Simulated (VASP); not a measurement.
# HfRu in VASP: notebook, part 2 of 2

VASP 6.6.1.

## Step 4: Electric field gradients, PBEsol (equal xy, yz and zx shear strains of +1 %)

Input file INCAR:

```
PREC = Accurate
ENCUT = 520
EDIFF = 1E-8
ISMEAR = -1
SIGMA = 0.08
LREAL = F
LASPH = T
NELM = 80
ALGO = Normal
ISIF = 2
LWAVE = F
LCHARG = F
GGA = PS
LEFG = T
NBANDS = 19
```

Input file KPOINTS:

```
Automatic mesh
0
Gamma
  11 11 11
```

Input file POSCAR:

```
HfRu
1.0
    3.2250000000      0.0161250000      0.0161250000
    0.0161250000      3.2250000000      0.0161250000
    0.0161250000      0.0161250000      3.2250000000
Hf Ru
1 1
Direct
    0.0000000000      0.0000000000      0.0000000000
    0.5000000000      0.5000000000      0.5000000000
```

Potentials or basis: VASP PAW PBE potentials, release 64 (Hf_pv, Ru_pv).

Launch:

```
> cat potpaw_PBE.64/Hf_pv/POTCAR potpaw_PBE.64/Ru_pv/POTCAR > POTCAR
> mpirun -np 1 vasp_std > vasp.out
```

OUTCAR:

```text
PREC = Accurate
   ENCUT = 520
   EDIFF = 1E-8
   ISMEAR = -1
   LREAL = F
   LASPH = T
   NELM = 80
   ISIF = 2
   GGA = PS

 ion  position               nearest neighbor table
   1  0.000  0.000  0.000-   2 2.78   2 2.78   2 2.78   2 2.78   2 2.78   2 2.78   2 2.82   2 2.82

   2  0.500  0.500  0.500-   1 2.78   1 2.78   1 2.78   1 2.78   1 2.78   1 2.78   1 2.82   1 2.82

  LATTYP: Found a trigonal (rhomboedric) cell.
 ALAT       =     3.2250806240
 COS(alpha) =     0.0100244988

  Lattice vectors:

 A1 = (   3.2250000000,   0.0161250000,   0.0161250000)
[... 741 lines left out ...]
  free  energy   TOTEN  =       -22.2440532578 eV

  energy  without entropy=      -22.2337431431  energy(sigma->0) =      -22.23889820

 Electric field gradients (V/A^2)
---------------------------------------------------------------------
 ion       V_xx      V_yy      V_zz      V_xy      V_xz      V_yz
---------------------------------------------------------------------
   1       0.000    -0.000     0.000     1.130     1.130     1.130
   2      -0.000    -0.000    -0.000    -2.799    -2.799    -2.799
---------------------------------------------------------------------

 Electric field gradients after diagonalization (V/A^2)
 (convention: |V_zz| > |V_xx| > |V_yy|)
----------------------------------------------------------------------
 ion       V_xx      V_yy      V_zz     asymmetry (V_yy - V_xx)/ V_zz
----------------------------------------------------------------------
   1      -1.130    -1.130     2.261       0.000
   2       2.799     2.799    -5.599       0.000
----------------------------------------------------------------------

           NMR quadrupolar parameters

 Cq : quadrupolar parameter    Cq=e*Q*V_zz/h
 eta: asymmetry parameters     (V_yy - V_xx)/ V_zz
 Q  : nuclear electric quadrupole moment in mb (millibarn)
----------------------------------------------------------------------
 ion       Cq(MHz)       eta       Q (mb)
----------------------------------------------------------------------
   1       0.005       0.000       1.000
   2      -0.014       0.000       1.000
----------------------------------------------------------------------
```

Run time: 25 s. Hardware: 1 thread of Intel Xeon 8481C, shared host; peak memory 0.22 GiB.

Results:

| Property | Result |
| --- | --- |
| Free energy | -22.2441 eV |
| Pressure | -4.1 GPa |
| Band gap on the k mesh | zero (bands 12 and 13 overlap by 1.29 eV) |
| Largest electric field gradient by atom | Hf +2.3; Ru -5.6 V/Å² |

Electric field gradients, principal values (V/Å²):
```csv
atom,least,middle,greatest (by size)
1 Hf,-1.130,-1.130,2.261
2 Ru,2.799,2.799,-5.599
```

Caveat: the cell differs from its parent crystal (equal xy, yz and zx shear strains of +1 %); the cell stands under tension; without QUAD_EFG the Cq values of the log hold for a quadrupole moment of 1 mb, not for the nuclei; the PAW data sets were made with another functional, which shifts forces and pressure a little; spin-orbit coupling is left out, which moves the levels of the heavy elements.

## Step 5: Electric field gradients, PBEsol (equal xy, yz and zx shear strains of +1 %)

Input file INCAR:

```
SYSTEM = HfRu
PREC = Accurate
ENCUT = 520
EDIFF = 1E-8
ISMEAR = -1
SIGMA = 0.08
LREAL = .False.
LASPH = .True.
NELM = 100
ALGO = Normal
ISIF = 2
LWAVE = .False.
LCHARG = .False.
GGA = PS
LEFG = .True.
NBANDS = 19
```

Input file KPOINTS:

```
regular mesh
0
Gamma
  11 11 11
  0 0 0
```

POSCAR is that of step 4.

Potentials or basis: VASP PAW PBE potentials, release 64 (Hf_pv, Ru_pv).

Launch:

```
> cat potpaw_PBE.64/Hf_pv/POTCAR potpaw_PBE.64/Ru_pv/POTCAR > POTCAR
> mpirun -np 1 vasp_std > vasp.out
```

OUTCAR:

```text
SYSTEM = HfRu
   PREC = Accurate
   ENCUT = 520
   EDIFF = 1E-8
   ISMEAR = -1
   LREAL = .False.
   LASPH = .True.
   NELM = 100
   ISIF = 2
   GGA = PS

 ion  position               nearest neighbor table
   1  0.000  0.000  0.000-   2 2.78   2 2.78   2 2.78   2 2.78   2 2.78   2 2.78   2 2.82   2 2.82

   2  0.500  0.500  0.500-   1 2.78   1 2.78   1 2.78   1 2.78   1 2.78   1 2.78   1 2.82   1 2.82

  LATTYP: Found a trigonal (rhomboedric) cell.
 ALAT       =     3.2250806240
 COS(alpha) =     0.0100244988

  Lattice vectors:

 A1 = (   3.2250000000,   0.0161250000,   0.0161250000)
 A2 = (   0.0161250000,   3.2250000000,   0.0161250000)
 A3 = (   0.0161250000,   0.0161250000,   3.2250000000)

Analysis of symmetry for initial positions (statically):
=====================================================================
 Subroutine PRICEL returns:
 Original cell was already a primitive cell.

 Routine SETGRP: Setting up the symmetry group for a
 trigonal (rhombohedral) supercell.

 Subroutine GETGRP returns: Found 12 space group operations
 (whereof 12 operations were pure point group operations)
 out of a pool of 12 trial point group operations.

The static configuration has the point symmetry D_3d.

Analysis of symmetry for dynamics (positions and initial velocities):
=====================================================================
 Subroutine PRICEL returns:
 Original cell was already a primitive cell.

 Routine SETGRP: Setting up the symmetry group for a
 trigonal (rhombohedral) supercell.

[... 156 lines left out ...]
 Fermi energy:         8.4226007786

 k-point     1 :       0.0000    0.0000    0.0000
  band No.  band energies     occupation
      1     -34.0891      2.00000
      2     -34.0891      2.00000
      3     -34.0732      2.00000
      4     -21.9279      2.00000
      5     -21.9279      2.00000
      6     -21.9229      2.00000
[... 505 lines left out ...]
      6     -21.9185      2.00000
[... 11 lines left out ...]
     18      16.5201      0.00000
     19      18.3482      0.00000

 [... further k-points ...]

------------------------ aborting loop because EDIFF is reached ----------------------------------------

  FORCE on cell =-STRESS in cart. coord.  units (eV):
  Direction    XX          YY          ZZ          XY          YZ          ZX
  --------------------------------------------------------------------------------------
  -------------------------------------------------------------------------------------
  Total       -0.8540230     -0.8540230     -0.8540230     -0.1569790     -0.1569790     -0.1569790
  in kB      -40.7965519    -40.7965519    -40.7965519     -7.4988624     -7.4988624     -7.4988624
  external PRESSURE =     -40.7965519 kB  Pullay stress =       0.0000000 kB

 VOLUME and BASIS-vectors are now :
 -----------------------------------------------------------------------------
  energy-cutoff  :      520.00
  volume of cell :       33.54
      direct lattice vectors                 reciprocal lattice vectors
     3.225000000  0.016125000  0.016125000     0.310092947 -0.001542751 -0.001542751
     0.016125000  3.225000000  0.016125000    -0.001542751  0.310092947 -0.001542751
     0.016125000  0.016125000  3.225000000    -0.001542751 -0.001542751  0.310092947

 POSITION                                       TOTAL-FORCE (eV/Angst)
 -----------------------------------------------------------------------------------
      0.00000      0.00000      0.00000         0.000000      0.000000     -0.000000
      1.62863      1.62863      1.62862        -0.000000     -0.000000      0.000000
 -----------------------------------------------------------------------------------
    total drift:                                0.000000      0.000000     -0.000000

  FREE ENERGIE OF THE ION-ELECTRON SYSTEM (eV)
  ---------------------------------------------------
  free  energy   TOTEN  =       -22.2440532578 eV

  energy  without entropy=      -22.2337431431  energy(sigma->0) =      -22.23889820

 Electric field gradients (V/A^2)
---------------------------------------------------------------------
 ion       V_xx      V_yy      V_zz      V_xy      V_xz      V_yz
---------------------------------------------------------------------
   1       0.000    -0.000     0.000     1.130     1.130     1.130
   2      -0.000    -0.000    -0.000    -2.799    -2.799    -2.799
---------------------------------------------------------------------

 Electric field gradients after diagonalization (V/A^2)
 (convention: |V_zz| > |V_xx| > |V_yy|)
----------------------------------------------------------------------
 ion       V_xx      V_yy      V_zz     asymmetry (V_yy - V_xx)/ V_zz
----------------------------------------------------------------------
   1      -1.130    -1.130     2.261       0.000
   2       2.799     2.799    -5.599       0.000
----------------------------------------------------------------------

           NMR quadrupolar parameters

 Cq : quadrupolar parameter    Cq=e*Q*V_zz/h
 eta: asymmetry parameters     (V_yy - V_xx)/ V_zz
 Q  : nuclear electric quadrupole moment in mb (millibarn)
----------------------------------------------------------------------
 ion       Cq(MHz)       eta       Q (mb)
----------------------------------------------------------------------
   1       0.005       0.000       1.000
   2      -0.014       0.000       1.000
----------------------------------------------------------------------
```

stdout:

```text
POSCAR found type information on POSCAR HfRu
 POSCAR found :  2 types and       2 ions
 scaLAPACK will be used
 -----------------------------------------------------------------------------
|                                                                             |
|                                                                             |
|     You enforced a specific xc type in the INCAR file but a different       |
|     I HOPE YOU KNOW WHAT YOU ARE DOING!                                     |
|                                                                             |
 -----------------------------------------------------------------------------

 LDA part: xc-table for (Slater+PW92), standard interpolation
 POSCAR, INCAR and KPOINTS ok, starting setup
 FFT: planning ... GRIDC
 FFT: planning ... GRID_SOFT
 FFT: planning ... GRID
 WAVECAR not read
 entering main loop
ion   1

ion   2
```

Wall time 24 s (1 thread of Intel Xeon 8481C, shared host); peak memory 0.21 GiB.

Results:

```yaml
Free_energy: -22.2441 eV
Pressure: -4.1 GPa
Band_gap_on_the_k_mesh: zero (bands 12 and 13 overlap by 1.29 eV)
Largest_electric_field_gradient_by_atom: Hf +2.3; Ru -5.6 V/Å²
```

Levels at points of the mesh, in eV from the Fermi level:
```tsv
k point	band 8	band 9	band 10	band 11	band 12	band 13	band 14	band 15	band 16	band 17
(0.00, 0.00, 0.00)	-4.92	-4.92	-1.63	-1.63	-1.47	2.17	2.17	5.66	5.85	5.85
```

Electric field gradients, principal values (V/Å²):
| atom | least | middle | greatest (by size) |
| --- | --- | --- | --- |
| 1 Hf | -1.130 | -1.130 | 2.261 |
| 2 Ru | 2.799 | 2.799 | -5.599 |

Caveat: the cell differs from its parent crystal (equal xy, yz and zx shear strains of +1 %); the cell stands under tension; without QUAD_EFG the Cq values of the log hold for a quadrupole moment of 1 mb, not for the nuclei; the PAW data sets were made with another functional, which shifts forces and pressure a little; spin-orbit coupling is left out, which moves the levels of the heavy elements.

## Step 6: Summary

| cell | gap on the mesh (eV) | pressure (GPa) |
| --- | --- | --- |
| a = 3.257, b = 3.257, c = 3.225 Å, 2 atoms | none | -7.9 |
| a = 3.225 Å, angles 91.1°, 2 atoms | none | -4.0 |
| a = 3.225 Å, angles 89.4°, 2 atoms | none | -4.1 |

Alike in all rows: task electric field gradients; level PBEsol; potentials or basis VASP PAW PBE potentials, release 64 (Hf_pv, Ru_pv); no spin polarisation; k mesh 11 × 11 × 11; cutoff (eV) 520; smearing fermi-dirac 0.08 eV.

Caveats: the cell stands under tension; the PAW data sets were made with another functional, which shifts forces and pressure a little; spin-orbit coupling is left out, which moves the levels of the heavy elements.

Absolute energies hang on the potentials; compare differences alone.
